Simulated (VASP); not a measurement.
# K3Sr (Fm-3m) in VASP: single point with PBEsol

Aim: the single point of K3Sr with PBEsol.

Everything below comes from runs of VASP 6.6.1. Logs are shortened: lines on timing, memory, paths and dates and some standing lists are left out, and cuts for length are marked.

## Step 1: The cell of the first run

Symmetry: Fm-3m, No. 225, cubic system. The conventional cell has a = 10.152 Å, b = 10.152 Å, c = 10.152 Å, α = 90.00°, β = 90.00°, γ = 90.00°. Within 5.8 Å of K (site symmetry -43m) lie 10 K at 4.40 to 5.08 Å and 4 Sr at 4.40 Å. K (site symmetry m-3m) has 8 K at 4.40 Å and 6 Sr at 5.08 Å within 5.8 Å. Sr (site symmetry m-3m) has 14 K at 4.40 to 5.08 Å within 5.8 Å.

## Step 2: Single point, PBEsol (an element replaced by another)

INCAR

```
SYSTEM = K3Sr
ALGO = Normal
EDIFF = 1E-6
ENCUT = 520
GGA = PS
ISIF = 2
ISMEAR = 0
LASPH = .TRUE.
LCHARG = .FALSE.
LREAL = .FALSE.
LWAVE = .FALSE.
NBANDS = 26
NELM = 100
PREC = Accurate
SIGMA = 0.1
```

KPOINTS

```
k-points
0
G
  8 8 8
  0 0 0
```

POSCAR

```
K3Sr
1.0
    0.0000000000      5.0757531994      5.0757531994
    5.0757531994      0.0000000000      5.0757531994
    5.0757531994      5.0757531994      0.0000000000
K Sr
3 1
Direct
    0.2500000000      0.2500000000      0.2500000000
    0.7500000000      0.7500000000      0.7500000000
    0.5000000000      0.5000000000      0.5000000000
    0.0000000000      0.0000000000      0.0000000000
```

Potentials or basis: VASP PAW PBE potentials, release 64 (K_sv, Sr_sv).

Started as:

```bash
cat potpaw_PBE.64/K_sv/POTCAR potpaw_PBE.64/Sr_sv/POTCAR > POTCAR
mpirun -np 1 vasp_std > vasp.out
```

OUTCAR:

```text
SYSTEM = K3Sr
   EDIFF = 1E-6
   ENCUT = 520
   GGA = PS
   ISIF = 2
   ISMEAR = 0
   LASPH = .TRUE.
   LREAL = .FALSE.
   NELM = 100
   PREC = Accurate

 ion  position               nearest neighbor table
   1  0.250  0.250  0.250-   4 4.40   4 4.40   4 4.40   4 4.40
   2  0.750  0.750  0.750-   4 4.40   4 4.40   4 4.40   4 4.40
   3  0.500  0.500  0.500-
   4  0.000  0.000  0.000-   2 4.40   2 4.40   2 4.40   1 4.40   2 4.40   1 4.40   1 4.40   1 4.40

  LATTYP: Found a face centered cubic cell.
 ALAT       =    10.1515063988

  Lattice vectors:

 A1 = (   0.0000000000,   5.0757531994,   5.0757531994)
 A2 = (   5.0757531994,   0.0000000000,   5.0757531994)
 A3 = (   5.0757531994,   5.0757531994,   0.0000000000)

Analysis of symmetry for initial positions (statically):
=====================================================================
 Subroutine PRICEL returns:
 Original cell was already a primitive cell.

 Routine SETGRP: Setting up the symmetry group for a
 face centered cubic supercell.

 Subroutine GETGRP returns: Found 48 space group operations
 (whereof 48 operations were pure point group operations)
 out of a pool of 48 trial point group operations.

The static configuration has the point symmetry O_h .

Analysis of symmetry for dynamics (positions and initial velocities):
=====================================================================
 Subroutine PRICEL returns:
 Original cell was already a primitive cell.

 Routine SETGRP: Setting up the symmetry group for a
 face centered cubic supercell.

 Subroutine GETGRP returns: Found 48 space group operations
 (whereof 48 operations were pure point group operations)
 out of a pool of 48 trial point group operations.

The dynamic configuration has the point symmetry O_h .

 Subroutine INISYM returns: Found 48 space group operations
 (whereof 48 operations are pure point group operations),
 and found     1 'primitive' translations

----------------------------------------------------------------------------------------

                                     Primitive cell

  volume of cell :     261.5360

  direct lattice vectors                    reciprocal lattice vectors
     0.000000000  5.075753199  5.075753199    -0.098507548  0.098507548  0.098507548
     5.075753199  0.000000000  5.075753199     0.098507548 -0.098507548  0.098507548
     5.075753199  5.075753199  0.000000000     0.098507548  0.098507548 -0.098507548

  length of vectors
     7.178199014  7.178199014  7.178199014     0.170620077  0.170620077  0.170620077

  position of ions in fractional coordinates (direct lattice)
     0.250000000  0.250000000  0.250000000
     0.750000000  0.750000000  0.750000000
     0.500000000  0.500000000  0.500000000
     0.000000000  0.000000000  0.000000000

  ion indices of the primitive-cell ions
   primitive index   ion index
                 1           1
                 2           2
                 3           3
                 4           4

----------------------------------------------------------------------------------------

 KPOINTS: k-points

Automatic generation of k-mesh.
 Grid dimensions read from file:
 generate k-points for:    8    8    8

 Generating k-lattice:

  Cartesian coordinates                     Fractional coordinates (reciprocal lattice)
    -0.012313443  0.012313443  0.012313443     0.125000000  0.000000000  0.000000000
     0.012313443 -0.012313443  0.012313443     0.000000000  0.125000000  0.000000000
     0.012313443  0.012313443 -0.012313443     0.000000000  0.000000000  0.125000000

  Length of vectors
     0.021327510  0.021327510  0.021327510

  Shift w.r.t. Gamma in fractional coordinates (k-lattice)
     0.000000000  0.000000000  0.000000000

 Subroutine IBZKPT returns following result:
 ===========================================

 Found     29 irreducible k-points:

 Following reciprocal coordinates:
            Coordinates               Weight
  0.000000  0.000000  0.000000      1.000000
  0.125000  0.000000  0.000000      8.000000
  0.250000  0.000000  0.000000      8.000000
  0.375000  0.000000  0.000000      8.000000
  0.500000  0.000000  0.000000      4.000000
  0.125000  0.125000  0.000000      6.000000
[... 16 lines left out ...]
  0.500000  0.250000  0.125000     48.000000
 -0.375000  0.250000  0.125000     24.000000
 [... further k-points ...]
   k-points           NKPTS =     29   k-points in BZ     NKDIM =     29   number of bands    NBANDS=     26
   number of dos      NEDOS =    301   number of ions     NIONS =      4
   total plane-waves  NPLWV = 157464
   dimension x,y,z NGX =    54 NGY =   54 NGZ =   54
   dimension x,y,z NGXF=   108 NGYF=  108 NGZF=  108
   ions per type =               3   1
   NGX,Y,Z   is equivalent  to a cutoff of  12.51, 12.51, 12.51 a.u.
   NGXF,Y,Z  is equivalent  to a cutoff of  25.01, 25.01, 25.01 a.u.
 SYSTEM =  K3Sr
   PREC   = accura    normal or accurate (medium, high low for compatibility)
   ISTART =      0    job   : 0-new  1-cont  2-samecut
   ICHARG =      2    charge: 1-file 2-atom 10-const
   ISPIN  =      1    spin polarized calculation?
   LNONCOLLINEAR =      F non collinear calculations
   LSORBIT =      F    spin-orbit coupling
   LASPH  =      T    aspherical Exc in radial PAW
   ENCUT  =  520.0 eV  38.22 Ry    6.18 a.u.  13.35 13.35 13.35*2*pi/ulx,y,z
   NELM   =    100;   NELMIN=  2; NELMDL= -5     # of ELM steps
   EDIFF  = 0.1E-05   stopping-criterion for ELM
   LREAL  =      F    real-space projection
   EDIFFG = 0.1E-04   stopping-criterion for IOM
   NSW    =      0    number of steps for IOM
   IBRION =     -1    ionic relax: 0-MD 1-quasi-New 2-CG
   NFREE  =      0    steps in history (QN), initial steepest desc. (CG)
   ISIF   =      2    stress and relaxation
   ISYM   =      2    0-nonsym 1-usesym 2-fastsym
   POTIM  = 0.5000    time-step for ionic-motion
   TEBEG  =    0.0;   TEEND  =   0.0 temperature during run
   PSTRESS=    0.0 pullay stress
   NELECT =      37.0000    total number of electrons
   NUPDOWN=      -1.0000    fix difference up-down
   EMIN   =  10.00;   EMAX   =-10.00  energy-range for DOS
   EFERMI =   0.00;   METHOD = LEGACY
   ISMEAR =     0;   SIGMA  =   0.10  broadening in eV -4-tet -1-fermi 0-gaus
   EFERMI_NEDOS =   21; number of points for ismear=-14 and -15
   IALGO  =     38    algorithm
   IMIX   =      4    mixing-type and parameters
     AMIX     =   0.40;   BMIX     =  1.00
     AMIX_MAG =   1.60;   BMIX_MAG =  1.00
  volume/ion in A,a.u.               =      65.38       441.23
  Fermi-wavevector in a.u.,A,eV,Ry     =   0.853031  1.611995  9.900445  0.727662
  Thomas-Fermi vector in A             =   1.969411
   LORBIT       =      0    0 simple, 1 ext, 2 COOP (PROOUT), +10 PAW based schemes
   GGA     = PS    functional components
   LHFCALC =     F    Hartree Fock is set to
   AEXX    =    0.0000 exact exchange contribution
   IVDW    =     0    specifies the selected vdW correction
   LEPSILON=     F    determine dielectric tensor
   LRPA    =     F    only Hartree local field effects (RPA)
 non-spin polarized calculation
 Gauss-broadening in eV      SIGMA  =   0.10
  energy-cutoff  :      520.00
  volume of cell :      261.54
 maximum number of plane-waves:      7119
 NGX is ok and might be reduce to    54
   NGX = 27   NGY = 27   NGZ = 27

 number of electron      37.0000004 magnetization

 Free energy of the ion-electron system (eV)
  ---------------------------------------------------
  ext. energy  EPLUGINS =         0.00000000
  ---------------------------------------------------
  free energy    TOTEN  =        -4.76750187 eV

  energy without entropy =       -4.74643118  energy(sigma->0) =       -4.75696652

 E-fermi :   0.2663     XC(G=0):  -6.2498

 val. band max:        0.2642039086   @ k =   0.3750   0.2500   0.1250
 cond. band min:       0.2902197357   @ k =   0.5000   0.2500   0.1250
 fundamental gap:      0.0260158271
 Fermi energy:         0.2663389905

 k-point     1 :       0.0000    0.0000    0.0000
  band No.  band energies     occupation
      1     -37.2558      2.00000
      2     -31.4383      2.00000
      3     -31.3626      2.00000
      4     -31.3616      2.00000
      5     -19.2129      2.00000
      6     -19.2129      2.00000
[... 18 lines left out ...]
     25       1.5347      0.00000
     26       3.0088      0.00000

 k-point     2 :       0.1250    0.0000    0.0000
  band No.  band energies     occupation
      1     -37.2557      2.00000
      2     -31.4383      2.00000
      3     -31.3626      2.00000
      4     -31.3616      2.00000
      5     -19.2130      2.00000
      6     -19.2130      2.00000
[... 18 lines left out ...]
     25       1.5785      0.00000
     26       3.3841      0.00000

 k-point     3 :       0.2500    0.0000    0.0000
  band No.  band energies     occupation
      1     -37.2557      2.00000
      2     -31.4382      2.00000
      3     -31.3625      2.00000
      4     -31.3618      2.00000
      5     -19.2130      2.00000
      6     -19.2130      2.00000
[... 18 lines left out ...]
     25       1.6724      0.00000
     26       2.9448      0.00000

 k-point     4 :       0.3750    0.0000    0.0000
  band No.  band energies     occupation
      1     -37.2557      2.00000
      2     -31.4381      2.00000
      3     -31.3624      2.00000
      4     -31.3620      2.00000
      5     -19.2131      2.00000
      6     -19.2130      2.00000
[... 18 lines left out ...]
     25       1.7671      0.00000
     26       2.4828      0.00000

 k-point     5 :       0.5000    0.0000    0.0000
  band No.  band energies     occupation
      1     -37.2557      2.00000
      2     -31.4381      2.00000
      3     -31.3622      2.00000
      4     -31.3622      2.00000
      5     -19.2131      2.00000
      6     -19.2130      2.00000
[... 18 lines left out ...]
     25       1.8109      0.00000
     26       2.2995      0.00000

 k-point     6 :       0.1250    0.1250    0.0000
  band No.  band energies     occupation
      1     -37.2557      2.00000
      2     -31.4383      2.00000
      3     -31.3626      2.00000
      4     -31.3617      2.00000
      5     -19.2130      2.00000
      6     -19.2130      2.00000
[... 427 lines left out ...]
 k-point    21 :       0.5000    0.5000    0.0000
  band No.  band energies     occupation
      1     -37.2557      2.00000
      2     -31.4380      2.00000
      3     -31.3625      2.00000
      4     -31.3620      2.00000
      5     -19.2131      2.00000
      6     -19.2131      2.00000
[... 18 lines left out ...]
     25       1.9341      0.00000
     26       3.2224      0.00000

 k-point    22 :       0.3750    0.2500    0.1250
  band No.  band energies     occupation
      1     -37.2557      2.00000
      2     -31.4381      2.00000
      3     -31.3625      2.00000
      4     -31.3619      2.00000
      5     -19.2130      2.00000
      6     -19.2130      2.00000
[... 18 lines left out ...]
     25       1.8264      0.00000
     26       3.0480      0.00000

 k-point    23 :       0.5000    0.2500    0.1250
  band No.  band energies     occupation
      1     -37.2557      2.00000
      2     -31.4381      2.00000
      3     -31.3624      2.00000
      4     -31.3620      2.00000
      5     -19.2131      2.00000
      6     -19.2130      2.00000
[... 18 lines left out ...]
     25       1.8722      0.00000
     26       2.8701      0.00000

 k-point    24 :      -0.3750    0.2500    0.1250
  band No.  band energies     occupation
      1     -37.2557      2.00000
      2     -31.4381      2.00000
      3     -31.3622      2.00000
      4     -31.3622      2.00000
      5     -19.2131      2.00000
      6     -19.2130      2.00000
[... 18 lines left out ...]
     25       1.8648      0.00000
     26       2.8022      0.00000

 [... further k-points ...]
[... 5 lines left out ...]
  --------------------------------------------------------------------------------------
  -------------------------------------------------------------------------------------
  Total        0.0330529      0.0330529      0.0330529     -0.0000000     -0.0000000      0.0000000
  in kB        0.2024828      0.2024828      0.2024828     -0.0000000     -0.0000000      0.0000000
  external PRESSURE =       0.2024828 kB  Pullay stress =       0.0000000 kB

 VOLUME and BASIS-vectors are now :
 -----------------------------------------------------------------------------
  energy-cutoff  :      520.00
  volume of cell :      261.54
      direct lattice vectors                 reciprocal lattice vectors
     0.000000000  5.075753199  5.075753199    -0.098507548  0.098507548  0.098507548
     5.075753199  0.000000000  5.075753199     0.098507548 -0.098507548  0.098507548
     5.075753199  5.075753199  0.000000000     0.098507548  0.098507548 -0.098507548

 POSITION                                       TOTAL-FORCE (eV/Angst)
 -----------------------------------------------------------------------------------
      2.53788      2.53788      2.53788         0.000000      0.000000      0.000000
      7.61363      7.61363      7.61363        -0.000000     -0.000000     -0.000000
      5.07575      5.07575      5.07575        -0.000000      0.000000      0.000000
      0.00000      0.00000      0.00000        -0.000000      0.000000     -0.000000
 -----------------------------------------------------------------------------------
    total drift:                                0.000000      0.000000      0.000000

  FREE ENERGIE OF THE ION-ELECTRON SYSTEM (eV)
  ---------------------------------------------------
  free  energy   TOTEN  =        -4.7675018733 eV

  energy  without entropy=       -4.7464311754  energy(sigma->0) =       -4.75696652
```

Run time: 2.1 min. Hardware: 1 thread of Intel Xeon 6975P-C (Granite Rapids), shared host; peak memory 0.49 GiB.

Results:

```yaml
Free_energy: -4.7675 eV
Pressure: 0.0 GPa
Band_gap_on_the_k_mesh: zero (an odd number of electrons leaves a band half filled)
```

Caveat: the cell differs from its parent crystal (an element replaced by another); the PAW data sets were made with another functional, which shifts forces and pressure a little.
